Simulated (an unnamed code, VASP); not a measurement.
# ZnSe (Stilleite) in two plane-wave programs, part 2 of 2

One calculation is typed for both programs; each brings its own data sets. How far apart do they land? The cell is taken from a series of runs on this material, whose earlier steps may have relaxed, scaled, displaced or heated it; both programs get it as it stands.

VASP 6.6.1 and the unnamed code.

So far: The starting structure; the unnamed code: zone-centre phonons, PBE.

## 3. VASP: zone-centre phonons, PBE

Level of this step: PBE; plane waves and PAW (Zn, Se) (VASP).

The same cell, functional and mesh now go to VASP, with its own data sets.

Lines of VASP's logs that name or quote its potential files are left out.

Input file INCAR:

```
SYSTEM = ZnSe
PREC = Accurate
ENCUT = 500
EDIFF = 1E-08
NELM = 120
ISMEAR = 0
SIGMA = 0.01
LREAL = .FALSE.
ALGO = Normal
GGA = PE
NBANDS = 15
LORBIT = 11
LWAVE = .FALSE.
LCHARG = .FALSE.
ISIF = 2
IBRION = 8
LEPSILON = .TRUE.
LASPH = .TRUE.
GGA_COMPAT = .FALSE.
EFERMI = MIDGAP
KPAR = 2
```

Input file POSCAR:

```
ZnSe
1.0
    0.0000000000      2.8461749739      2.9236407834
    2.8461749739      0.0000000000      2.9236407834
    2.8461749739      2.8461749739      0.0000000000
Zn Se
1 1
Direct
    0.0000000000      0.0000000000      0.0000000000
    0.7500000000      0.7500000000      0.7500000000
```

Input file KPOINTS:

```
Automatic mesh
0
Gamma
12 12 12
0 0 0
```

The projector-augmented-wave data sets are Zn and Se (PBE family, release 64).

Started as:

```sh
$ mpirun -np 2 vasp_std
```

Numbers of over 12 decimals in the logs are rounded to 6 here.

Output:

```text
[banner, memory and clock lines left out]
running    2 mpi-ranks, on    1 nodes
 distrk:  each k-point on    1 cores,    2 groups
 distr:  one band on    1 cores,    1 groups

 POSCAR found type information on POSCAR ZnSe
 POSCAR found :  2 types and       2 ions
 LDA part: xc-table for (Slater+PW92), standard interpolation
 POSCAR, INCAR and KPOINTS ok, starting setup
 FFT: planning ... GRIDC
 FFT: planning ... GRID_SOFT
 FFT: planning ... GRID
 WAVECAR not read
 entering main loop
       N       E                     dE             d eps       ncg     rms          rms(c)
DAV:   1     0.866407146909E+02    0.86641E+02   -0.86179E+03  4898   0.132E+03
DAV:   2    -0.765378214512E+00   -0.87406E+02   -0.82520E+02  5506   0.257E+02
DAV:   3    -0.627408613560E+01   -0.55087E+01   -0.54868E+01  5947   0.638E+01
DAV:   4    -0.632073745430E+01   -0.46651E-01   -0.46646E-01  5996   0.633E+00
DAV:   5    -0.632097024891E+01   -0.23279E-03   -0.23279E-03  6227   0.401E-01    0.442E+00
DAV:   6    -0.604815060270E+01    0.27282E+00   -0.57129E-01  7220   0.246E+01    0.340E+00
DAV:   7    -0.603035101407E+01    0.17800E-01   -0.15685E-01  5590   0.365E+00    0.145E+00
DAV:   8    -0.603026123105E+01    0.89783E-04   -0.43854E-03  5951   0.627E-01    0.436E-01
DAV:   9    -0.603053688280E+01   -0.27565E-03   -0.10798E-03  5779   0.255E-01    0.689E-02
DAV:  10    -0.603063429755E+01   -0.97415E-04   -0.14298E-04  6074   0.951E-02    0.174E-02
DAV:  11    -0.603064103803E+01   -0.67405E-05   -0.27863E-05  5562   0.377E-02    0.529E-03
DAV:  12    -0.603064221644E+01   -0.11784E-05   -0.26181E-06  6255   0.952E-03    0.325E-03
DAV:  13    -0.603064229520E+01   -0.78761E-07   -0.58245E-07  5618   0.616E-03    0.662E-04
DAV:  14    -0.603064234255E+01   -0.47344E-07   -0.47559E-08  6241   0.237E-03    0.453E-04
DAV:  15    -0.603064234511E+01   -0.25643E-08   -0.48732E-09  4391   0.121E-03
   1 F= -.60306423E+01 E0= -.60306423E+01  d E =0.000000E+00
 Linear response reoptimize wavefunctions to high precision
DAV:   1    -0.603064235699E+01   -0.11876E-07   -0.75554E-10  4601   0.443E-04
DAV:   2    -0.603064235701E+01   -0.19327E-10   -0.14533E-10  2935   0.106E-04
 Linear response G [H, r] |phi>, progress :
  Direction:   1
       N       E                     dE             d eps       ncg     rms
RMM:   1    -0.509557277227E+02   -0.50956E+02    0.17364E+02  8045   0.668E+01
RMM:   2    -0.530654869659E+02   -0.21098E+01   -0.86508E+00  8421   0.212E+01
RMM:   3    -0.532076768881E+02   -0.14219E+00   -0.25514E-01  8770   0.414E+00
RMM:   4    -0.532171193043E+02   -0.94424E-02   -0.68496E-03  9299   0.798E-01
RMM:   5    -0.532186806451E+02   -0.15613E-02   -0.40007E-03  9358   0.198E-01
RMM:   6    -0.532183851728E+02    0.29547E-03    0.43126E-04  9588   0.527E-02
RMM:   7    -0.532185020855E+02   -0.11691E-03   -0.60026E-04  9487   0.162E-02
RMM:   8    -0.532184559953E+02    0.46090E-04   -0.12414E-04  8087   0.538E-03
RMM:   9    -0.532184625008E+02   -0.65055E-05   -0.16378E-05  7317   0.203E-03
RMM:  10    -0.532184492019E+02    0.13299E-04   -0.32723E-05  6750   0.986E-04
RMM:  11    -0.532184460453E+02    0.31566E-05    0.18218E-04  6015   0.604E-04
RMM:  12    -0.532184465190E+02   -0.47373E-06    0.12118E-04  5471   0.483E-04
RMM:  13    -0.532184458431E+02    0.67586E-06    0.11900E-04  4991   0.461E-04
RMM:  14    -0.532184451528E+02    0.69032E-06    0.10394E-04  4491   0.432E-04
RMM:  15    -0.532184449001E+02    0.25273E-06    0.20841E-04  4086   0.435E-04
RMM:  16    -0.532184451822E+02   -0.28211E-06    0.19140E-04  3786   0.417E-04
RMM:  17    -0.532184451014E+02    0.80799E-07    0.37600E-05  3595   0.454E-04
 Linear response G [H, r] |phi>, progress :
  Direction:   2
       N       E                     dE             d eps       ncg     rms
RMM:   1    -0.476416235270E+02   -0.47642E+02    0.19355E+02  7908   0.673E+01
RMM:   2    -0.507266910961E+02   -0.30851E+01   -0.78646E+00  8369   0.205E+01
RMM:   3    -0.508576812049E+02   -0.13099E+00   -0.21657E-01  8671   0.385E+00
RMM:   4    -0.508651395862E+02   -0.74584E-02   -0.47203E-03  9356   0.757E-01
RMM:   5    -0.508667373110E+02   -0.15977E-02   -0.34131E-03  9297   0.184E-01
RMM:   6    -0.508664686665E+02    0.26864E-03    0.47832E-04  9561   0.486E-02
RMM:   7    -0.508665869671E+02   -0.11830E-03   -0.57770E-04  9397   0.150E-02
RMM:   8    -0.508665421514E+02    0.44816E-04   -0.11077E-04  8020   0.489E-03
RMM:   9    -0.508665445596E+02   -0.24082E-05   -0.24438E-04  7180   0.184E-03
RMM:  10    -0.508665355172E+02    0.90423E-05   -0.14585E-04  6696   0.815E-04
RMM:  11    -0.508665341884E+02    0.13288E-05   -0.10120E-04  5891   0.491E-04
RMM:  12    -0.508665317419E+02    0.24465E-05   -0.97336E-05  5435   0.379E-04
RMM:  13    -0.508665316737E+02    0.68173E-07   -0.82771E-05  4906   0.323E-04
RMM:  14    -0.508665312059E+02    0.46780E-06   -0.22061E-05  4453   0.326E-04
[...]
RMM:   8    -0.907232790164E+00    0.33306E-08   -0.14795E-08  5516   0.273E-04
 change of polarisation eV/A/(eV/A) component  3 :     0.636    -0.440     1.814
 dielectric tensor                  component  3 :     2.431    -1.681     7.932
 Linear response to external field, progress :
  Direction:   1
       N       E                     dE             d eps       ncg     rms          rms(c)
[...]
RMM:   3    -0.875341846620E+00    0.31569E-01   -0.27008E-02 14216   0.876E-01    0.791E-01
RMM:   4    -0.908953193971E+00   -0.33611E-01   -0.33089E-02 14673   0.955E-01    0.169E-01
RMM:   5    -0.927730040848E+00   -0.18777E-01   -0.14903E-03 14330   0.232E-01    0.330E-02
RMM:   6    -0.928791116595E+00   -0.10611E-02   -0.71083E-05 14253   0.490E-02    0.200E-02
RMM:   7    -0.929970566891E+00   -0.11795E-02   -0.19463E-05 14295   0.260E-02    0.179E-03
RMM:   8    -0.930042191401E+00   -0.71625E-04   -0.52818E-07 14906   0.359E-03    0.115E-03
RMM:   9    -0.930030620969E+00    0.11570E-04   -0.28677E-07 14989   0.181E-03    0.179E-04
RMM:  10    -0.930039445614E+00   -0.88246E-05   -0.52142E-08 14228   0.321E-04    0.861E-05
RMM:  11    -0.930036099088E+00    0.33465E-05   -0.55589E-09 13102   0.209E-04    0.174E-05
RMM:  12    -0.930034964155E+00    0.11349E-05    0.11533E-08  9226   0.470E-05    0.534E-06
 change of polarisation eV/A/(eV/A) component  3 :     0.551     0.047     1.709
 dielectric tensor                  component  3 :     2.105     0.181     7.529
 Linear response DOF=           4
 Linear response progress:
  Degree of freedom:   1/  4
       N       E                     dE             d eps       ncg     rms          rms(c)
RMM:   1    -0.211653902952E+00   -0.21165E+00   -0.17412E-02 20015   0.194E+00
RMM:   2    -0.210217689302E+00    0.14362E-02   -0.21246E-03 22679   0.331E-01    0.783E-02
RMM:   3    -0.209898937253E+00    0.31875E-03   -0.28859E-05 25675   0.422E-02    0.476E-02
RMM:   4    -0.209458292404E+00    0.44064E-03   -0.20115E-05 26065   0.311E-02    0.264E-03
RMM:   5    -0.209466545358E+00   -0.82530E-05   -0.53706E-07 27639   0.471E-03    0.754E-04
RMM:   6    -0.209461590390E+00    0.49550E-05   -0.72317E-08 27778   0.140E-03    0.431E-04
RMM:   7    -0.209461035351E+00    0.55504E-06   -0.16326E-08 26502   0.668E-04    0.435E-05
RMM:   8    -0.209461073143E+00   -0.37792E-07   -0.40538E-10 28562   0.109E-04    0.258E-05
RMM:   9    -0.209461182442E+00   -0.10930E-06    0.79081E-10 27154   0.637E-05    0.515E-06
RMM:  10    -0.209461187000E+00   -0.45578E-08    0.47325E-11 26819   0.112E-05    0.320E-06
 first order change of Fermi-energy  -0.11950E-04
 force on displaced ion       1 direction 1 :  -5.030   0.000  -0.000
 Born effective charge ion    1 direction 1 :   2.089   0.000   0.000
 Linear response progress:
  Degree of freedom:   2/  4
       N       E                     dE             d eps       ncg     rms          rms(c)
RMM:   1    -0.211770256927E+00   -0.21177E+00   -0.17852E-02 11771   0.193E+00
RMM:   2    -0.210346151366E+00    0.14241E-02   -0.21761E-03 13345   0.330E-01    0.800E-02
RMM:   3    -0.210029936590E+00    0.31621E-03   -0.28690E-05 15095   0.426E-02    0.485E-02
RMM:   4    -0.209594821579E+00    0.43512E-03   -0.19397E-05 15337   0.306E-02    0.257E-03
RMM:   5    -0.209603490412E+00   -0.86688E-05   -0.50981E-07 16161   0.452E-03    0.725E-04
RMM:   6    -0.209599527140E+00    0.39633E-05   -0.61774E-08 16297   0.136E-03    0.395E-04
RMM:   7    -0.209598503830E+00    0.10233E-05   -0.13106E-08 15390   0.634E-04    0.458E-05
RMM:   8    -0.209598526786E+00   -0.22956E-07   -0.24038E-10 16732   0.112E-04    0.241E-05
RMM:   9    -0.209598646135E+00   -0.11935E-06    0.10682E-10 15897   0.606E-05    0.492E-06
RMM:  10    -0.209598642723E+00    0.34117E-08    0.12338E-10 15586   0.110E-05    0.334E-06
 first order change of Fermi-energy   0.54097E+00
 force on displaced ion       1 direction 3 :   0.000   0.000  -5.050
 Born effective charge ion    1 direction 3 :   0.000   0.000   2.177
 Linear response progress:
  Degree of freedom:   3/  4
       N       E                     dE             d eps       ncg     rms          rms(c)
RMM:   1    -0.825739566729E-01   -0.82574E-01    0.10458E-01 34716   0.164E+00
RMM:   2    -0.820405704238E-01    0.53339E-03   -0.29125E-03 22280   0.449E-01    0.108E-01
RMM:   3    -0.822691418861E-01   -0.22857E-03   -0.12960E-04 25079   0.896E-02    0.602E-02
RMM:   4    -0.826809348286E-01   -0.41179E-03   -0.38628E-05 25153   0.444E-02    0.748E-03
RMM:   5    -0.827019988419E-01   -0.21064E-04   -0.11924E-06 25443   0.812E-03    0.413E-03
RMM:   6    -0.826930766834E-01    0.89222E-05   -0.11932E-07 25197   0.237E-03    0.131E-03
RMM:   7    -0.826918725283E-01    0.12042E-05   -0.55557E-08 24833   0.931E-04    0.200E-04
RMM:   8    -0.826939976928E-01   -0.21252E-05   -0.40206E-09 25457   0.227E-04    0.541E-05
RMM:   9    -0.826938664988E-01    0.13119E-06   -0.16903E-09 24656   0.126E-04    0.834E-06
RMM:  10    -0.826938194230E-01    0.47076E-07    0.85697E-11 25775   0.185E-05    0.648E-06
RMM:  11    -0.826938451953E-01   -0.25772E-07   -0.29079E-10 23824   0.101E-05    0.192E-06
RMM:  12    -0.826938507398E-01   -0.55445E-08   -0.59709E-12 17896   0.258E-06    0.238E-07
 first order change of Fermi-energy   0.53462E-04
 force on displaced ion       2 direction 1 :  -4.940   0.000  -0.000
 Born effective charge ion    2 direction 1 :  -2.094   0.000   0.000
 Linear response progress:
  Degree of freedom:   4/  4
       N       E                     dE             d eps       ncg     rms          rms(c)
RMM:   1    -0.825955684919E-01   -0.82596E-01    0.10823E-01 20039   0.165E+00
RMM:   2    -0.821829315218E-01    0.41264E-03   -0.28913E-03 13266   0.442E-01    0.110E-01
RMM:   3    -0.824245344034E-01   -0.24160E-03   -0.13179E-04 14691   0.887E-02    0.614E-02
RMM:   4    -0.828497705424E-01   -0.42524E-03   -0.43371E-05 14815   0.460E-02    0.772E-03
RMM:   5    -0.828680132018E-01   -0.18243E-04   -0.15043E-06 14775   0.890E-03    0.419E-03
RMM:   6    -0.828592460913E-01    0.87671E-05   -0.13278E-07 14711   0.245E-03    0.162E-03
RMM:   7    -0.828576543028E-01    0.15918E-05   -0.49431E-08 14417   0.108E-03    0.235E-04
RMM:   8    -0.828599866770E-01   -0.23324E-05   -0.42112E-09 15127   0.255E-04    0.559E-05
RMM:   9    -0.828598749258E-01    0.11175E-06   -0.56026E-10 14275   0.133E-04    0.955E-06
RMM:  10    -0.828598086754E-01    0.66250E-07    0.14809E-10 15315   0.216E-05    0.714E-06
RMM:  11    -0.828598395532E-01   -0.30878E-07   -0.65338E-11 14215   0.105E-05    0.204E-06
RMM:  12    -0.828598456271E-01   -0.60739E-08    0.36838E-11 10793   0.278E-06    0.234E-07
 first order change of Fermi-energy  -0.54034E+00
 force on displaced ion       2 direction 3 :   0.000   0.000  -5.003
 Born effective charge ion    2 direction 3 :   0.000   0.000  -2.181
 Born effective charges drift removed
 Linear response finished
```

OUTCAR, selected parts (step 3):

```text
ion  position               nearest neighbor table
   1  0.000  0.000  0.000-   2 2.49   2 2.49   2 2.49   2 2.49
   2  0.750  0.750  0.750-   1 2.49   1 2.49   1 2.49   1 2.49

  LATTYP: Found a body centered tetragonal cell.
 ALAT       =     4.0250992490
 C/A-ratio  =     1.4527049409

 Subroutine GETGRP returns: Found  8 space group operations
 (whereof  8 operations were pure point group operations)

The static configuration has the point symmetry D_2d.

 Found    163 irreducible k-points:

   k-points           NKPTS =    163   k-points in BZ     NKDIM =    163   number of bands    NBANDS=     15

   dimension x,y,z NGX =    30 NGY =   30 NGZ =   30
   dimension x,y,z NGXF=    60 NGYF=   60 NGZF=   60

   ENCUT  =  500.0 eV  36.75 Ry    6.06 a.u.   7.44  7.44  7.34*2*pi/ulx,y,z

   NELECT =      18.0000    total number of electrons

 k-points in reciprocal lattice and weights: Automatic mesh
   0.00000000  0.00000000  0.00000000       0.001
   0.08333333 -0.00000000  0.00000000       0.005
   0.16666667 -0.00000000  0.00000000       0.005
   0.25000000 -0.00000000  0.00000000       0.005
   0.33333333 -0.00000000  0.00000000       0.005
   0.41666667 -0.00000000  0.00000000       0.005
   0.50000000 -0.00000000  0.00000000       0.002
   0.08333333  0.08333333  0.00000000       0.001
   0.16666667  0.08333333  0.00000000       0.005
[...]
-0.33333333  0.16666667  0.50000000       0.002
  -0.25000000  0.25000000  0.50000000       0.001

 average (electrostatic) potential at core
       1 -37.3394       2 -56.2257

  Total        0.0575722      0.0575722     -0.2286199      0.0000000      0.0000000     -0.0000000
  in kB        1.9473595      1.9473595     -7.7329881      0.0000000      0.0000000     -0.0000000
  external PRESSURE =      -1.2794230 kB  Pullay stress =       0.0000000 kB

  energy-cutoff  :      500.00
  volume of cell :       47.37
      direct lattice vectors                 reciprocal lattice vectors
     0.000000000  2.846174974  2.923640783    -0.175674372  0.175674372  0.171019642
     2.846174974  0.000000000  2.923640783     0.175674372 -0.175674372  0.171019642
     2.846174974  2.846174974  0.000000000     0.175674372  0.175674372 -0.171019642

 POSITION                                       TOTAL-FORCE (eV/Angst)
 -----------------------------------------------------------------------------------
      0.00000      0.00000      0.00000        -0.000000      0.000000     -0.000000
      4.26926      4.26926      4.38546         0.000000     -0.000000      0.000000
 -----------------------------------------------------------------------------------
    total drift:                                0.000000      0.000000     -0.000000

 MACROSCOPIC STATIC DIELECTRIC TENSOR (including local field effects in DFT)
 ------------------------------------------------------
           7.477602     0.000000     0.000000
           0.000000     7.477602     0.000000
           0.000000     0.000000     7.528618
 ------------------------------------------------------

 PIEZOELECTRIC TENSOR (including local field effects)  for field in x, y, z        (C/m^2)
          XX          YY          ZZ          XY          YZ          ZX
  --------------------------------------------------------------------------------
  x    -0.00000     0.00000     0.00000     0.00000     0.72769     0.00000
  y     0.00000    -0.00000     0.00000     0.00000     0.00000     0.72769
  z     0.00000     0.00000     0.00000     0.69695     0.00000     0.00000

 BORN EFFECTIVE CHARGES (including local field effects) (in |e|, cummulative output)
 ---------------------------------------------------------------------------------
 ion    1
    1     2.09189     0.00000     0.00000
    2     0.00000     2.09189     0.00000
    3     0.00000     0.00000     2.17922
 ion    2
    1    -2.09189     0.00000     0.00000
    2     0.00000    -2.09189     0.00000
    3     0.00000     0.00000    -2.17922

 Eigenvectors and eigenvalues of the dynamical matrix
 ----------------------------------------------------

   1 f  =    5.861787 THz    36.830694 2PiTHz  195.528167 cm-1    24.242392 meV
             X         Y         Z           dx          dy          dz
      0.000000  0.000000  0.000000    -0.000000   -0.000000   -0.741135
      4.269262  4.269262  4.385461     0.000000    0.000000    0.671356

   2 f  =    5.838919 THz    36.687011 2PiTHz  194.765377 cm-1    24.147818 meV
             X         Y         Z           dx          dy          dz
      0.000000  0.000000  0.000000     0.742620   -0.000000   -0.000000
      4.269262  4.269262  4.385461    -0.669713    0.000000    0.000000

   3 f  =    5.838919 THz    36.687011 2PiTHz  194.765377 cm-1    24.147818 meV
             X         Y         Z           dx          dy          dz
      0.000000  0.000000  0.000000    -0.000000   -0.742620    0.000000
      4.269262  4.269262  4.385461     0.000000    0.669713   -0.000000

   4 f/i=    0.013408 THz     0.084245 2PiTHz    0.447242 cm-1     0.055451 meV
             X         Y         Z           dx          dy          dz
      0.000000  0.000000  0.000000     0.000000   -0.000000    0.671356
      4.269262  4.269262  4.385461     0.000000   -0.000000    0.741135

   5 f/i=    0.026293 THz     0.165204 2PiTHz    0.877039 cm-1     0.108739 meV
             X         Y         Z           dx          dy          dz
      0.000000  0.000000  0.000000     0.195395   -0.640575   -0.000000
      4.269262  4.269262  4.385461     0.216667   -0.710310   -0.000000

   6 f/i=    0.026293 THz     0.165204 2PiTHz    0.877039 cm-1     0.108739 meV
             X         Y         Z           dx          dy          dz
      0.000000  0.000000  0.000000     0.640575    0.195395    0.000000
      4.269262  4.269262  4.385461     0.710310    0.216667    0.000000

 MACROSCOPIC STATIC DIELECTRIC TENSOR IONIC CONTRIBUTION
 ------------------------------------------------------
           3.353217     0.000000    -0.000000
           0.000000     3.353217    -0.000000
          -0.000000    -0.000000     3.609248
 ------------------------------------------------------

 ELASTIC MODULI CONTR FROM IONIC RELAXATION (kBar)
 Direction    XX          YY          ZZ          XY          YZ          ZX
 --------------------------------------------------------------------------------
 XX           0.0000      0.0000      0.0000      0.0000      0.0000      0.0000
 YY           0.0000      0.0000      0.0000      0.0000      0.0000      0.0000
 ZZ           0.0000      0.0000      0.0000      0.0000      0.0000      0.0000
 XY           0.0000      0.0000      0.0000   -132.1813      0.0000      0.0000
 YZ           0.0000      0.0000      0.0000      0.0000   -127.4440     -0.0000
 ZX           0.0000      0.0000      0.0000      0.0000     -0.0000   -116.2894
 --------------------------------------------------------------------------------

 PIEZOELECTRIC TENSOR IONIC CONTR  for field in x, y, z        (C/m^2)
          XX          YY          ZZ          XY          YZ          ZX
  --------------------------------------------------------------------------------
  x     0.00000     0.00000     0.00000     0.00000    -0.61512     0.00000
  y     0.00000     0.00000     0.00000     0.00000    -0.00000    -0.58759
  z     0.00000     0.00000     0.00000    -0.64993     0.00000     0.00000
```

## 4. Comparison

Known differences besides the potentials themselves: fixed occupations in the unnamed code, narrow Gaussian smearing in VASP; VASP's response is taken on the typed mesh, the unnamed code refines its own for the field response alone; the data sets hold 28 valence electrons in the unnamed code (on its PAW soft_1 files) and 18 in VASP; the cutoff is 420 eV in the unnamed code and 500 eV in VASP. Total energies have different zeros and are not compared.

The two programs side by side:

```csv
quantity,unnamed code,VASP,difference
ε∞ xx,7.36,7.48,-1.52 %
ε∞ yy,7.36,7.48,-1.52 %
ε∞ zz,7.45,7.53,-1.02 %
Born charge of Zn1 (mean of the diagonal) (e),2.11,2.12,-0.01
Born charge of Se2 (mean of the diagonal) (e),-2.11,-2.12,+0.01
optical mode 1 to 2 (cm⁻¹),192.1,194.8,-1.38 %
optical mode 3 (cm⁻¹),193.3,195.5,-1.13 %
```

Modes are paired by rising frequency, not by their patterns, so a pair may set unlike modes beside each other; they are those without the splitting of longitudinal modes.

## 5. Results

```
r.m.s. difference of the optical zone-centre modes, each program's sorted by frequency (zone-centre phonons, PBE) : 2.5 cm⁻¹
difference in ε∞ xx (zone-centre phonons, PBE)                                                                    : -1.5 %
```

What this shows: The r.m.s. difference of the optical zone-centre modes, each program's sorted by frequency is 2.5 cm⁻¹ (zone-centre phonons, PBE). The data sets hold unlike numbers of valence electrons (28 in the unnamed code and 18 in VASP), so part of the differences may come from the potentials. Among the rows given in per cent, the largest difference of the zone-centre phonons, PBE pair is in ε∞ xx, -1.5 %. Such differences can come from data sets, numerical settings and the points named under the comparisons, not from the functional's error against experiment.

[Lines on the potential files, build, host, timing and source positions are cut from VASP's logs without a mark.]

[Logs are printed without paths, hosts, clocks, repeated set-up lines and the standing remarks that a program may print on its own settings, such as how far it seeks lower states.]

[Hosts, paths, dates, database ids (printed as entryN), source tags and the programs' standing remarks are cut or masked in the printed files.]

[VASP runs that did not converge can be left out without a line of their own.]
